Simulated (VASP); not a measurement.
# Si (Fd-3m) in VASP: further runs

Si is run at these levels: PBE; tasks: single point, relaxation of cell and atoms.

All numbers are computed with VASP 6.6.1; they aren't measurements. Logs are shortened: lines on timing, memory, paths and dates and some standing lists are left out, and cuts for length are marked.

## (1) The cell of the first run

Symmetry: Fd-3m, No. 227, cubic system. Conventional cell: a = 5.348 Å, b = 5.348 Å, c = 5.348 Å, α = 90.00°, β = 90.00°, γ = 90.00°. Within 3.1 Å of Si (site symmetry -43m) lie 4 Si at 2.32 Å.

## (2) Single point, PBE

INCAR reads:

```
  PREC = Accurate
  ENCUT = 520
  EDIFF = 1E-6
  ISMEAR = 0
  SIGMA = 0.01
  LREAL = False
  LASPH = True
  NELM = 100
  ALGO = Normal
  ISIF = 2
  LWAVE = False
  LCHARG = False
  GGA = PE
  NBANDS = 11
```

KPOINTS reads:

```
Automatic mesh
0
Gamma
  10 10 10
```

POSCAR reads:

```
Si
1.0
    0.0000000000      2.6737687605      2.6737687605
    2.6737687605      0.0000000000      2.6737687605
    2.6737687605      2.6737687605      0.0000000000
Si
2
Direct
    0.5000000000      0.5000000000      0.5000000000
    0.7500000000      0.7500000000      0.7500000000
```

Potentials or basis: VASP PAW PBE potentials, release 64 (Si).

Command:

```console
$ cat potpaw_PBE.64/Si/POTCAR > POTCAR
$ mpirun -np 1 vasp_std > vasp.out
```

OUTCAR:

```text
PREC = Accurate
   ENCUT = 520
   EDIFF = 1E-6
   ISMEAR = 0
   LREAL = False
   LASPH = True
   NELM = 100
   ISIF = 2
   GGA = PE

 ion  position               nearest neighbor table
   1  0.500  0.500  0.500-   2 2.32   2 2.32   2 2.32   2 2.32
   2  0.750  0.750  0.750-   1 2.32   1 2.32   1 2.32   1 2.32

  LATTYP: Found a face centered cubic cell.
 ALAT       =     5.3475375210

  Lattice vectors:

 A1 = (   0.0000000000,   2.6737687605,   2.6737687605)
 A2 = (   2.6737687605,   0.0000000000,   2.6737687605)
 A3 = (   2.6737687605,   2.6737687605,   0.0000000000)

Analysis of symmetry for initial positions (statically):
=====================================================================
 Subroutine PRICEL returns:
 Original cell was already a primitive cell.

 Routine SETGRP: Setting up the symmetry group for a
 face centered cubic supercell.

 Subroutine GETGRP returns: Found 48 space group operations
 (whereof 24 operations were pure point group operations)
 out of a pool of 48 trial point group operations.

The static configuration has the point symmetry T_d .
 The point group associated with its full space group is O_h .

Analysis of symmetry for dynamics (positions and initial velocities):
=====================================================================
 Subroutine PRICEL returns:
 Original cell was already a primitive cell.

 Routine SETGRP: Setting up the symmetry group for a
 face centered cubic supercell.

 Subroutine GETGRP returns: Found 48 space group operations
 (whereof 24 operations were pure point group operations)
 out of a pool of 48 trial point group operations.

The dynamic configuration has the point symmetry T_d .
 The point group associated with its full space group is O_h .

 Subroutine INISYM returns: Found 48 space group operations
 (whereof 24 operations are pure point group operations),
 and found     1 'primitive' translations

----------------------------------------------------------------------------------------

                                     Primitive cell

  volume of cell :      38.2298

  direct lattice vectors                    reciprocal lattice vectors
     0.000000000  2.673768760  2.673768760    -0.187001960  0.187001960  0.187001960
     2.673768760  0.000000000  2.673768760     0.187001960 -0.187001960  0.187001960
     2.673768760  2.673768760  0.000000000     0.187001960  0.187001960 -0.187001960

  length of vectors
     3.781280044  3.781280044  3.781280044     0.323896897  0.323896897  0.323896897

  position of ions in fractional coordinates (direct lattice)
     0.500000000  0.500000000  0.500000000
     0.750000000  0.750000000  0.750000000

  ion indices of the primitive-cell ions
   primitive index   ion index
                 1           1
                 2           2

----------------------------------------------------------------------------------------

 KPOINTS: Automatic mesh

Automatic generation of k-mesh.
 Grid dimensions read from file:
 generate k-points for:   10   10   10

 Generating k-lattice:

  Cartesian coordinates                     Fractional coordinates (reciprocal lattice)
    -0.018700196  0.018700196  0.018700196     0.100000000  0.000000000  0.000000000
     0.018700196 -0.018700196  0.018700196     0.000000000  0.100000000  0.000000000
     0.018700196  0.018700196 -0.018700196     0.000000000  0.000000000  0.100000000

  Length of vectors
     0.032389690  0.032389690  0.032389690

  Shift w.r.t. Gamma in fractional coordinates (k-lattice)
     0.000000000  0.000000000  0.000000000

 Subroutine IBZKPT returns following result:
 ===========================================

 Found     47 irreducible k-points:

 Following reciprocal coordinates:
            Coordinates               Weight
  0.000000  0.000000  0.000000      1.000000
  0.100000  0.000000  0.000000      8.000000
  0.200000  0.000000  0.000000      8.000000
  0.300000  0.000000  0.000000      8.000000
  0.400000  0.000000  0.000000      8.000000
  0.500000  0.000000  0.000000      4.000000
[... 16 lines left out ...]
  0.300000  0.300000  0.000000      6.000000
  0.400000  0.300000  0.000000     24.000000
 [... further k-points ...]
   k-points           NKPTS =     47   k-points in BZ     NKDIM =     47   number of bands    NBANDS=     11
   number of dos      NEDOS =    301   number of ions     NIONS =      2
   total plane-waves  NPLWV =  21952
   dimension x,y,z NGX =    28 NGY =   28 NGZ =   28
   dimension x,y,z NGXF=    56 NGYF=   56 NGZF=   56
   ions per type =               2
   NGX,Y,Z   is equivalent  to a cutoff of  12.31, 12.31, 12.31 a.u.
   NGXF,Y,Z  is equivalent  to a cutoff of  24.62, 24.62, 24.62 a.u.
 SYSTEM =  unknown system
   PREC   = accura    normal or accurate (medium, high low for compatibility)
   ISTART =      0    job   : 0-new  1-cont  2-samecut
   ICHARG =      2    charge: 1-file 2-atom 10-const
   ISPIN  =      1    spin polarized calculation?
   LNONCOLLINEAR =      F non collinear calculations
   LSORBIT =      F    spin-orbit coupling
   LASPH  =      T    aspherical Exc in radial PAW
   ENCUT  =  520.0 eV  38.22 Ry    6.18 a.u.   7.03  7.03  7.03*2*pi/ulx,y,z
   NELM   =    100;   NELMIN=  2; NELMDL= -5     # of ELM steps
   EDIFF  = 0.1E-05   stopping-criterion for ELM
   LREAL  =      F    real-space projection
   EDIFFG = 0.1E-04   stopping-criterion for IOM
   NSW    =      0    number of steps for IOM
   IBRION =     -1    ionic relax: 0-MD 1-quasi-New 2-CG
   NFREE  =      0    steps in history (QN), initial steepest desc. (CG)
   ISIF   =      2    stress and relaxation
   ISYM   =      2    0-nonsym 1-usesym 2-fastsym
   POTIM  = 0.5000    time-step for ionic-motion
   TEBEG  =    0.0;   TEEND  =   0.0 temperature during run
   PSTRESS=    0.0 pullay stress
   NELECT =       8.0000    total number of electrons
   NUPDOWN=      -1.0000    fix difference up-down
   EMIN   =  10.00;   EMAX   =-10.00  energy-range for DOS
   EFERMI =   0.00;   METHOD = LEGACY
   ISMEAR =     0;   SIGMA  =   0.01  broadening in eV -4-tet -1-fermi 0-gaus
   EFERMI_NEDOS =   21; number of points for ismear=-14 and -15
   IALGO  =     38    algorithm
   IMIX   =      4    mixing-type and parameters
     AMIX     =   0.40;   BMIX     =  1.00
     AMIX_MAG =   1.60;   BMIX_MAG =  1.00
  volume/ion in A,a.u.               =      19.11       128.99
  Fermi-wavevector in a.u.,A,eV,Ry     =   0.971936  1.836693 12.852873  0.944660
  Thomas-Fermi vector in A             =   2.102194
   LORBIT       =      0    0 simple, 1 ext, 2 COOP (PROOUT), +10 PAW based schemes
   GGA     = PE    functional components
   LHFCALC =     F    Hartree Fock is set to
   AEXX    =    0.0000 exact exchange contribution
   IVDW    =     0    specifies the selected vdW correction
   LEPSILON=     F    determine dielectric tensor
   LRPA    =     F    only Hartree local field effects (RPA)
 non-spin polarized calculation
 Gauss-broadening in eV      SIGMA  =   0.01
  energy-cutoff  :      520.00
  volume of cell :       38.23
 maximum number of plane-waves:      1056
   NGX = 13   NGY = 13   NGZ = 13

 number of electron       8.0000000 magnetization

 Free energy of the ion-electron system (eV)
  ---------------------------------------------------
  ext. energy  EPLUGINS =         0.00000000
  ---------------------------------------------------
  free energy    TOTEN  =       -10.79517854 eV

  energy without entropy =      -10.79517854  energy(sigma->0) =      -10.79517854

 E-fermi :   6.3923     XC(G=0):  -9.5916

 val. band max:        6.3043841627   @ k =   0.0000   0.0000   0.0000
 cond. band min:       6.8014881241   @ k =   0.4000   0.4000   0.0000
 fundamental gap:      0.4971039614
 Fermi energy:         6.3922513587

 k-point     1 :       0.0000    0.0000    0.0000
  band No.  band energies     occupation
      1      -5.9782      2.00000
      2       6.3044      2.00000
      3       6.3044      2.00000
      4       6.3044      2.00000
      5       8.8876      0.00000
      6       8.8876      0.00000
      7       8.8876      0.00000
      8      10.2211      0.00000
      9      14.0460      0.00000
     10      14.0460      0.00000
     11      14.4511      0.00000

 k-point     2 :       0.1000    0.0000    0.0000
  band No.  band energies     occupation
      1      -5.8419      2.00000
      2       5.1512      2.00000
      3       6.0965      2.00000
      4       6.0965      2.00000
      5       8.9816      0.00000
      6       9.1937      0.00000
      7       9.1937      0.00000
      8      11.0564      0.00000
      9      13.6755      0.00000
     10      13.6755      0.00000
     11      15.0072      0.00000

 k-point     3 :       0.2000    0.0000    0.0000
  band No.  band energies     occupation
      1      -5.4394      2.00000
      2       3.2389      2.00000
      3       5.7015      2.00000
      4       5.7015      2.00000
      5       8.6778      0.00000
      6       9.7138      0.00000
      7       9.7138      0.00000
      8      12.7752      0.00000
      9      13.3546      0.00000
     10      13.3546      0.00000
     11      15.6266      0.00000

 k-point     4 :       0.3000    0.0000    0.0000
  band No.  band energies     occupation
      1      -4.7967      2.00000
      2       1.3905      2.00000
      3       5.3571      2.00000
      4       5.3571      2.00000
      5       8.3266      0.00000
      6       9.8568      0.00000
      7       9.8568      0.00000
      8      13.9450      0.00000
      9      13.9450      0.00000
     10      14.2238      0.00000
     11      15.4707      0.00000
[... 239 lines left out ...]
 k-point    22 :      -0.2000    0.2000    0.0000
  band No.  band energies     occupation
      1      -4.5721      2.00000
      2       1.7700      2.00000
      3       3.1608      2.00000
      4       5.4316      2.00000
      5       9.2892      0.00000
      6      10.3659      0.00000
      7      10.7072      0.00000
      8      12.2490      0.00000
      9      12.3809      0.00000
     10      17.3076      0.00000
     11      17.4919      0.00000

 k-point    23 :       0.3000    0.3000    0.0000
  band No.  band energies     occupation
      1      -4.3656      2.00000
      2       1.8710      2.00000
      3       3.9764      2.00000
      4       3.9764      2.00000
      5       7.1062      0.00000
      6       8.6606      0.00000
      7      13.1398      0.00000
      8      13.1398      0.00000
      9      15.8417      0.00000
     10      15.9624      0.00000
     11      19.1372      0.00000

 k-point    24 :       0.4000    0.3000    0.0000
  band No.  band energies     occupation
      1      -3.7264      2.00000
      2       0.8268      2.00000
      3       3.3162      2.00000
      4       3.7649      2.00000
      5       7.2938      0.00000
      6       8.4966      0.00000
      7      13.4885      0.00000
      8      13.5423      0.00000
      9      16.9129      0.00000
     10      17.6233      0.00000
     11      18.7818      0.00000

 [... further k-points ...]
[... 5 lines left out ...]
  --------------------------------------------------------------------------------------
  -------------------------------------------------------------------------------------
  Total        1.6465766      1.6465766      1.6465766      0.0000000      0.0000000      0.0000000
  in kB       69.0066579     69.0066579     69.0066579      0.0000000      0.0000000      0.0000000
  external PRESSURE =      69.0066579 kB  Pullay stress =       0.0000000 kB

 VOLUME and BASIS-vectors are now :
 -----------------------------------------------------------------------------
  energy-cutoff  :      520.00
  volume of cell :       38.23
      direct lattice vectors                 reciprocal lattice vectors
     0.000000000  2.673768760  2.673768760    -0.187001960  0.187001960  0.187001960
     2.673768760  0.000000000  2.673768760     0.187001960 -0.187001960  0.187001960
     2.673768760  2.673768760  0.000000000     0.187001960  0.187001960 -0.187001960

 POSITION                                       TOTAL-FORCE (eV/Angst)
 -----------------------------------------------------------------------------------
      2.67377      2.67377      2.67377         0.000000      0.000000      0.000000
      4.01065      4.01065      4.01065        -0.000000     -0.000000     -0.000000
 -----------------------------------------------------------------------------------
    total drift:                                0.000000      0.000000     -0.000000

  FREE ENERGIE OF THE ION-ELECTRON SYSTEM (eV)
  ---------------------------------------------------
  free  energy   TOTEN  =       -10.7951785427 eV

  energy  without entropy=      -10.7951785427  energy(sigma->0) =      -10.79517854
```

Run time: 13 s. Hardware: 1 thread of Intel Xeon 6975P-C (Granite Rapids), shared host; peak memory 0.15 GiB.

Results:

```
Free energy            : -10.7952 eV
Pressure               : 6.9 GPa
Band gap on the k mesh : 0.50 eV, indirect (least direct gap 2.58 eV)
```

A k mesh can miss the band edges. A hybrid or GW would open this gap; PBE tends to underestimate it.

## (3) Single point, PBE

This run uses another cell than the first one, of 20.46 Å³/atom, 1.070 times its volume.

INCAR reads:

```
SYSTEM = Si
PREC = Accurate
ENCUT = 520
EDIFF = 1E-7
ISMEAR = 0
SIGMA = 0.02
LREAL = .FALSE.
LASPH = .TRUE.
NELM = 80
ALGO = Normal
ISIF = 2
LWAVE = .FALSE.
LCHARG = .FALSE.
GGA = PE
NBANDS = 11
```

KPOINTS reads:

```
Automatic mesh
0
G
  10 10 10
  0 0 0
```

POSCAR reads:

```
Si
1.0
    0.0000000000      2.7350573033      2.7350573033
    2.7350573033      0.0000000000      2.7350573033
    2.7350573033      2.7350573033      0.0000000000
Si
2
Direct
    0.5000000000      0.5000000000      0.5000000000
    0.7500000000      0.7500000000      0.7500000000
```

Potentials or basis: VASP PAW PBE potentials, release 64 (Si).

Command:

```console
$ cat potpaw_PBE.64/Si/POTCAR > POTCAR
$ mpirun -np 1 vasp_std > vasp.out
```

Run time: 25 s. Hardware: 1 thread of Intel Xeon 6975P-C (Granite Rapids), shared host; peak memory 0.15 GiB.

Results (log left out):

| Item | Value |
| --- | --- |
| Free energy | -10.8492 eV |
| Pressure | -0.1 GPa |
| Band gap on the k mesh | 0.62 eV, indirect (least direct gap 2.56 eV) |

Levels at points of the mesh, in eV from the valence-band top:
```
           k point  band 2  band 3  band 4  band 5  band 6  band 7
(0.00, 0.00, 0.00)    0.00    0.00    0.00    2.56    2.56    2.56
(0.50, 0.00, 0.00)   -6.87   -1.18   -1.18    1.46    3.35    3.35
(0.50, 0.50, 0.00)   -7.74   -2.79   -2.79    0.75    0.75    9.93
```

A k mesh can miss the band edges. PBE gaps usually lie below the measured ones, often by a third to a half.

## (4) Single point, PBE

This run uses another cell than the first one, of 16.10 Å³/atom, 0.842 times its volume.

INCAR reads:

```
SYSTEM = Si
PREC = Accurate
ENCUT = 520
EDIFF = 1E-6
ISMEAR = 0
SIGMA = 0.01
LREAL = .False.
LASPH = .True.
NELM = 80
ALGO = Normal
ISIF = 2
LWAVE = .False.
LCHARG = .False.
GGA = PE
NBANDS = 11
```

KPOINTS reads:

```
regular mesh
0
Gamma
  12 12 12
  0 0 0
```

POSCAR reads:

```
Si
1.0
    0.0000000000      2.5249870710      2.5249870710
    2.5249870710      0.0000000000      2.5249870710
    2.5249870710      2.5249870710      0.0000000000
Si
2
Direct
    0.5000000000      0.5000000000      0.5000000000
    0.7500000000      0.7500000000      0.7500000000
```

Command:

```console
$ cat potpaw_PBE.64/Si/POTCAR > POTCAR
$ mpirun -np 1 vasp_std > vasp.out
```

It took 16 s on 1 thread of Intel Xeon 6975P-C (Granite Rapids), shared host; peak memory 0.15 GiB.

The run converged. Its results:

```yaml
Free_energy: -10.0767 eV
Pressure: 34.9 GPa
Band_gap_on_the_k_mesh: 0.10 eV, indirect (least direct gap 2.62 eV)
```

Levels at points of the mesh, in eV from the valence-band top:
| k point | band 2 | band 3 | band 4 | band 5 | band 6 | band 7 |
| --- | --- | --- | --- | --- | --- | --- |
| (0.00, 0.00, 0.00) | 0.00 | 0.00 | 0.00 | 2.62 | 2.62 | 2.62 |
| (0.50, 0.00, 0.00) | -8.15 | -1.39 | -1.39 | 2.31 | 3.15 | 3.15 |
| (0.50, 0.50, 0.00) | -8.61 | -3.46 | -3.46 | 0.18 | 0.18 | 11.68 |

A k mesh can miss the band edges.

[end of part 1 of 2]
